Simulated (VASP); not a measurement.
# ScHg (Pm-3m) in VASP: a series of runs

Aim: see how the results for ScHg move with the level of theory and the settings. Levels: PBEsol, BLYP+D3(BJ), LDA. Tasks: relaxation of cell and atoms.

All numbers are computed with VASP 6.6.1; they aren't measurements. Logs are shortened: lines on timing, memory, paths and dates and some standing lists are left out, and cuts for length are marked.

### 1 Starting point

Symmetry: Pm-3m, No. 221, cubic system. Conventional cell: a = 3.480 Å, b = 3.480 Å, c = 3.480 Å, α = 90.00°, β = 90.00°, γ = 90.00°. Sc (site symmetry m-3m) is surrounded by 8 Hg at 3.01 Å. Hg (site symmetry m-3m) has 8 Sc at 3.01 Å as nearest neighbours.

### 2 Relaxation of cell and atoms, PBEsol

INCAR

```
SYSTEM = ScHg
PREC     = Accurate       ! precision mode
ENCUT    = 600            ! plane-wave cutoff, eV
EDIFF    = 1E-6           ! SCF threshold, eV
ISMEAR   = -1             ! smearing method
SIGMA    = 0.1            ! smearing width, eV
LREAL    = .FALSE.        ! projectors in reciprocal space
LASPH    = .TRUE.         ! aspherical terms in the spheres
NELM     = 100            ! most SCF steps
ALGO     = Normal         ! electronic algorithm
ISIF     = 3              ! what is computed and relaxed
LWAVE    = .FALSE.        ! write WAVECAR
LCHARG   = .FALSE.        ! write CHGCAR
GGA      = PS             ! functional
IBRION   = 2              ! ionic algorithm
NSW      = 60             ! ionic steps
EDIFFG   = -0.01          ! ionic threshold
```

KPOINTS

```
Automatic mesh
0
Gamma
  4 4 4
  0.5 0.5 0.5
```

POSCAR

```
ScHg
1.0
    3.4800000000      0.0000000000      0.0000000000
    0.0000000000      3.4800000000      0.0000000000
    0.0000000000      0.0000000000      3.4800000000
Sc Hg
1 1
Direct
    0.5000000000      0.5000000000      0.5000000000
    0.0000000000      0.0000000000      0.0000000000
```

Potentials or basis: VASP PAW PBE potentials, release 64 (Sc_sv, Hg).

Run with:

```console
$ cat potpaw_PBE.64/Sc_sv/POTCAR potpaw_PBE.64/Hg/POTCAR > POTCAR
$ mpirun -np 1 vasp_std > vasp.out
```

OUTCAR:

```text
SYSTEM = ScHg
   PREC = Accurate
   ENCUT = 600
   EDIFF = 1E-6
   ISMEAR = -1
   LREAL = .FALSE.
   LASPH = .TRUE.
   NELM = 100
   ISIF = 3
   GGA = PS
   IBRION = 2
   NSW = 60
   EDIFFG = -0.01

 ion  position               nearest neighbor table
   1  0.500  0.500  0.500-   2 3.01   2 3.01   2 3.01   2 3.01   2 3.01   2 3.01   2 3.01   2 3.01

   2  0.000  0.000  0.000-   1 3.01   1 3.01   1 3.01   1 3.01   1 3.01   1 3.01   1 3.01   1 3.01

  LATTYP: Found a simple cubic cell.
 ALAT       =     3.4800000000

  Lattice vectors:

 A1 = (   3.4800000000,   0.0000000000,   0.0000000000)
 A2 = (   0.0000000000,   3.4800000000,   0.0000000000)
 A3 = (   0.0000000000,   0.0000000000,   3.4800000000)

Analysis of symmetry for initial positions (statically):
=====================================================================
 Subroutine PRICEL returns:
 Original cell was already a primitive cell.

 Routine SETGRP: Setting up the symmetry group for a
 simple cubic supercell.

 Subroutine GETGRP returns: Found 48 space group operations
 (whereof 48 operations were pure point group operations)
 out of a pool of 48 trial point group operations.

The static configuration has the point symmetry O_h .

Analysis of symmetry for dynamics (positions and initial velocities):
=====================================================================
 Subroutine PRICEL returns:
 Original cell was already a primitive cell.

 Routine SETGRP: Setting up the symmetry group for a
 simple cubic supercell.

 Subroutine GETGRP returns: Found 48 space group operations
 (whereof 48 operations were pure point group operations)
 out of a pool of 48 trial point group operations.

The dynamic configuration has the point symmetry O_h .

 Subroutine INISYM returns: Found 48 space group operations
 (whereof 48 operations are pure point group operations),
 and found     1 'primitive' translations

----------------------------------------------------------------------------------------

                                     Primitive cell

  volume of cell :      42.1442

  direct lattice vectors                    reciprocal lattice vectors
     3.480000000  0.000000000  0.000000000     0.287356322  0.000000000  0.000000000
     0.000000000  3.480000000  0.000000000     0.000000000  0.287356322  0.000000000
     0.000000000  0.000000000  3.480000000     0.000000000  0.000000000  0.287356322

  length of vectors
     3.480000000  3.480000000  3.480000000     0.287356322  0.287356322  0.287356322

  position of ions in fractional coordinates (direct lattice)
     0.500000000  0.500000000  0.500000000
     0.000000000  0.000000000  0.000000000

  ion indices of the primitive-cell ions
   primitive index   ion index
                 1           1
                 2           2

----------------------------------------------------------------------------------------

 KPOINTS: Automatic mesh

Automatic generation of k-mesh.
 Grid dimensions read from file:
 generate k-points for:    4    4    4

 Generating k-lattice:

  Cartesian coordinates                     Fractional coordinates (reciprocal lattice)
     0.071839080  0.000000000  0.000000000     0.250000000  0.000000000  0.000000000
     0.000000000  0.071839080  0.000000000     0.000000000  0.250000000  0.000000000
     0.000000000  0.000000000  0.071839080     0.000000000  0.000000000  0.250000000

  Length of vectors
     0.071839080  0.071839080  0.071839080

  Shift w.r.t. Gamma in fractional coordinates (k-lattice)
     0.500000000  0.500000000  0.500000000

 Subroutine IBZKPT returns following result:
 ===========================================

 Found      4 irreducible k-points:

 Following reciprocal coordinates:
            Coordinates               Weight
  0.125000  0.125000  0.125000      8.000000
  0.375000  0.125000  0.125000     24.000000
  0.375000  0.375000  0.125000     24.000000
  0.375000  0.375000  0.375000      8.000000
   k-points           NKPTS =      4   k-points in BZ     NKDIM =      4   number of bands    NBANDS=     15
   number of dos      NEDOS =    301   number of ions     NIONS =      2
   total plane-waves  NPLWV =  21952
   dimension x,y,z NGX =    28 NGY =   28 NGZ =   28
   dimension x,y,z NGXF=    56 NGYF=   56 NGZF=   56
   ions per type =               1   1
   NGX,Y,Z   is equivalent  to a cutoff of  13.38, 13.38, 13.38 a.u.
   NGXF,Y,Z  is equivalent  to a cutoff of  26.75, 26.75, 26.75 a.u.
 SYSTEM =  ScHg
   PREC   = accura    normal or accurate (medium, high low for compatibility)
   ISTART =      0    job   : 0-new  1-cont  2-samecut
   ICHARG =      2    charge: 1-file 2-atom 10-const
   ISPIN  =      1    spin polarized calculation?
   LNONCOLLINEAR =      F non collinear calculations
   LSORBIT =      F    spin-orbit coupling
   LASPH  =      T    aspherical Exc in radial PAW
   ENCUT  =  600.0 eV  44.10 Ry    6.64 a.u.   6.95  6.95  6.95*2*pi/ulx,y,z
   NELM   =    100;   NELMIN=  2; NELMDL= -5     # of ELM steps
   EDIFF  = 0.1E-05   stopping-criterion for ELM
   LREAL  =      F    real-space projection
   EDIFFG = -.1E-01   stopping-criterion for IOM
   NSW    =     60    number of steps for IOM
   IBRION =      2    ionic relax: 0-MD 1-quasi-New 2-CG
   NFREE  =      1    steps in history (QN), initial steepest desc. (CG)
   ISIF   =      3    stress and relaxation
   ISYM   =      2    0-nonsym 1-usesym 2-fastsym
   POTIM  = 0.5000    time-step for ionic-motion
   TEBEG  =    0.0;   TEEND  =   0.0 temperature during run
   PSTRESS=    0.0 pullay stress
   NELECT =      23.0000    total number of electrons
   NUPDOWN=      -1.0000    fix difference up-down
   EMIN   =  10.00;   EMAX   =-10.00  energy-range for DOS
   EFERMI =   0.00;   METHOD = LEGACY
   ISMEAR =    -1;   SIGMA  =   0.10  broadening in eV -4-tet -1-fermi 0-gaus
   EFERMI_NEDOS =   21; number of points for ismear=-14 and -15
   IALGO  =     38    algorithm
   IMIX   =      4    mixing-type and parameters
     AMIX     =   0.40;   BMIX     =  1.00
     AMIX_MAG =   1.60;   BMIX_MAG =  1.00
  volume/ion in A,a.u.               =      21.07       142.20
  Fermi-wavevector in a.u.,A,eV,Ry     =   1.337842  2.528155 24.352000  1.789822
  Thomas-Fermi vector in A             =   2.466359
   LORBIT       =      0    0 simple, 1 ext, 2 COOP (PROOUT), +10 PAW based schemes
   GGA     = PS    functional components
   LHFCALC =     F    Hartree Fock is set to
   AEXX    =    0.0000 exact exchange contribution
   IVDW    =     0    specifies the selected vdW correction
   LEPSILON=     F    determine dielectric tensor
   LRPA    =     F    only Hartree local field effects (RPA)
 conjugate gradient relaxation of ions
 non-spin polarized calculation
  energy-cutoff  :      600.00
  volume of cell :       42.14
 maximum number of plane-waves:      1415
 NGX is ok and might be reduce to    28
   NGX = 13   NGY = 13   NGZ = 13

--------------------------------------- Ionic step        1  -------------------------------------------

 number of electron      22.9999997 magnetization

 Free energy of the ion-electron system (eV)
  ---------------------------------------------------
  ext. energy  EPLUGINS =         0.00000000
  ---------------------------------------------------
  free energy    TOTEN  =        -8.40117869 eV

  energy without entropy =       -8.33798277  energy(sigma->0) =       -8.36958073

------------------------ aborting loop because EDIFF is reached ----------------------------------------

  FORCE on cell =-STRESS in cart. coord.  units (eV):
  Direction    XX          YY          ZZ          XY          YZ          ZX
  --------------------------------------------------------------------------------------
  -------------------------------------------------------------------------------------
  Total       -0.2804549     -0.2804549     -0.2804549      0.0000000     -0.0000000      0.0000000
  in kB      -10.6619305    -10.6619305    -10.6619305      0.0000000     -0.0000000      0.0000000
  external PRESSURE =     -10.6619305 kB  Pullay stress =       0.0000000 kB
[... 21 lines left out ...]
  energy  without entropy=       -8.3379827745  energy(sigma->0) =       -8.36958073

--------------------------------------- Ionic step        2  -------------------------------------------

 number of electron      22.9999994 magnetization

 E-fermi :   4.6467     XC(G=0): -11.2840

 val. band max:        3.7758055360   @ k =   0.3750   0.3750   0.1250
 cond. band min:       4.7739695129   @ k =   0.1250   0.1250   0.1250
 fundamental gap:      0.9981639768
 Fermi energy:         4.6466536939

 k-point     1 :       0.1250    0.1250    0.1250
  band No.  band energies     occupation
      1     -45.2907      2.00000
      2     -23.9729      2.00000
      3     -23.9682      2.00000
      4     -23.9682      2.00000
      5      -3.5068      2.00000
      6      -3.3088      2.00000
      7      -3.3088      2.00000
      8      -2.6991      2.00000
      9      -2.6991      2.00000
     10      -2.6134      2.00000
     11       4.7740      0.43743
     12       4.7740      0.43743
     13       5.8242      0.00002
     14       6.5597      0.00000
     15       6.5597      0.00000
[... 85 lines left out ...]
  energy  without entropy=       -8.3387319622  energy(sigma->0) =       -8.37035370

--------------------------------------- Ionic step        3  -------------------------------------------

 number of electron      22.9999994 magnetization

 Free energy of the ion-electron system (eV)
  ---------------------------------------------------
  ext. energy  EPLUGINS =         0.00000000
  ---------------------------------------------------
  free energy    TOTEN  =        -8.40281240 eV

  energy without entropy =       -8.33958616  energy(sigma->0) =       -8.37119928

 E-fermi :   4.5791     XC(G=0): -11.2409

 val. band max:        3.7138249138   @ k =   0.3750   0.3750   0.1250
 cond. band min:       4.7039021948   @ k =   0.1250   0.1250   0.1250
 fundamental gap:      0.9900772810
 Fermi energy:         4.5791228804

 k-point     1 :       0.1250    0.1250    0.1250
  band No.  band energies     occupation
      1     -45.3805      2.00000
      2     -24.0611      2.00000
      3     -24.0567      2.00000
      4     -24.0567      2.00000
      5      -3.5301      2.00000
      6      -3.3421      2.00000
      7      -3.3421      2.00000
      8      -2.7455      2.00000
      9      -2.7455      2.00000
     10      -2.6613      2.00000
     11       4.7039      0.44616
     12       4.7039      0.44616
     13       5.7459      0.00002
     14       6.4728      0.00000
     15       6.4728      0.00000
[... 81 lines left out ...]
  FREE ENERGIE OF THE ION-ELECTRON SYSTEM (eV)
  ---------------------------------------------------
  free  energy   TOTEN  =        -8.4028124018 eV

  energy  without entropy=       -8.3395861557  energy(sigma->0) =       -8.37119928

 reached required accuracy - stopping structural energy minimisation
```

It took 23 s on 1 thread of AMD EPYC 7R13, shared host; peak memory 0.16 GiB.

Results:

- Free energy: -8.4028 eV
- Relaxed volume: 20.83 Å³/atom
- Relaxed cell: a = 3.466 Å, b = 3.466 Å, c = 3.466 Å, α = 90.00°, β = 90.00°, γ = 90.00°
- Space group after relaxing (to 0.05 Å): Pm-3m (No. 221)
- Energy gained by relaxing: 0.8 meV/atom
- Ionic steps: 3
- Pressure after relaxing: 0.0 GPa
- Band gap on the k mesh: none (metal or under the smearing width)

The path:
```csv
step,energy change (eV),largest force (eV/Å),pressure (GPa),volume (Å³)
1,0.0000,0.0000,-1.07,42.14
2,-0.0008,0.0000,0.75,41.29
3,-0.0016,0.0000,0.02,41.65
```

Final structure:
```
Sc Hg
1.0
     3.46638    0.00000    0.00000
     0.00000    3.46638    0.00000
     0.00000    0.00000    3.46638
Sc Hg
1 1
Direct
  0.50000 0.50000 0.50000
  0.00000 0.00000 0.00000
```

Levels at points of the mesh, in eV from the Fermi level:
```tsv
k point	band 7	band 8	band 9	band 10	band 11	band 12	band 13	band 14	band 15
(0.12, 0.12, 0.12)	-7.92	-7.32	-7.32	-7.24	0.12	0.12	1.17	1.89	1.89
```

Caveat: the k mesh is coarse (spacing up to 0.45 Å⁻¹), so the values aren't converged; the PAW data sets were made with another functional, which shifts forces and pressure a little. The run has no spin-orbit coupling, so splittings on Hg are missing.

(Part 1 of 2 ends here.)
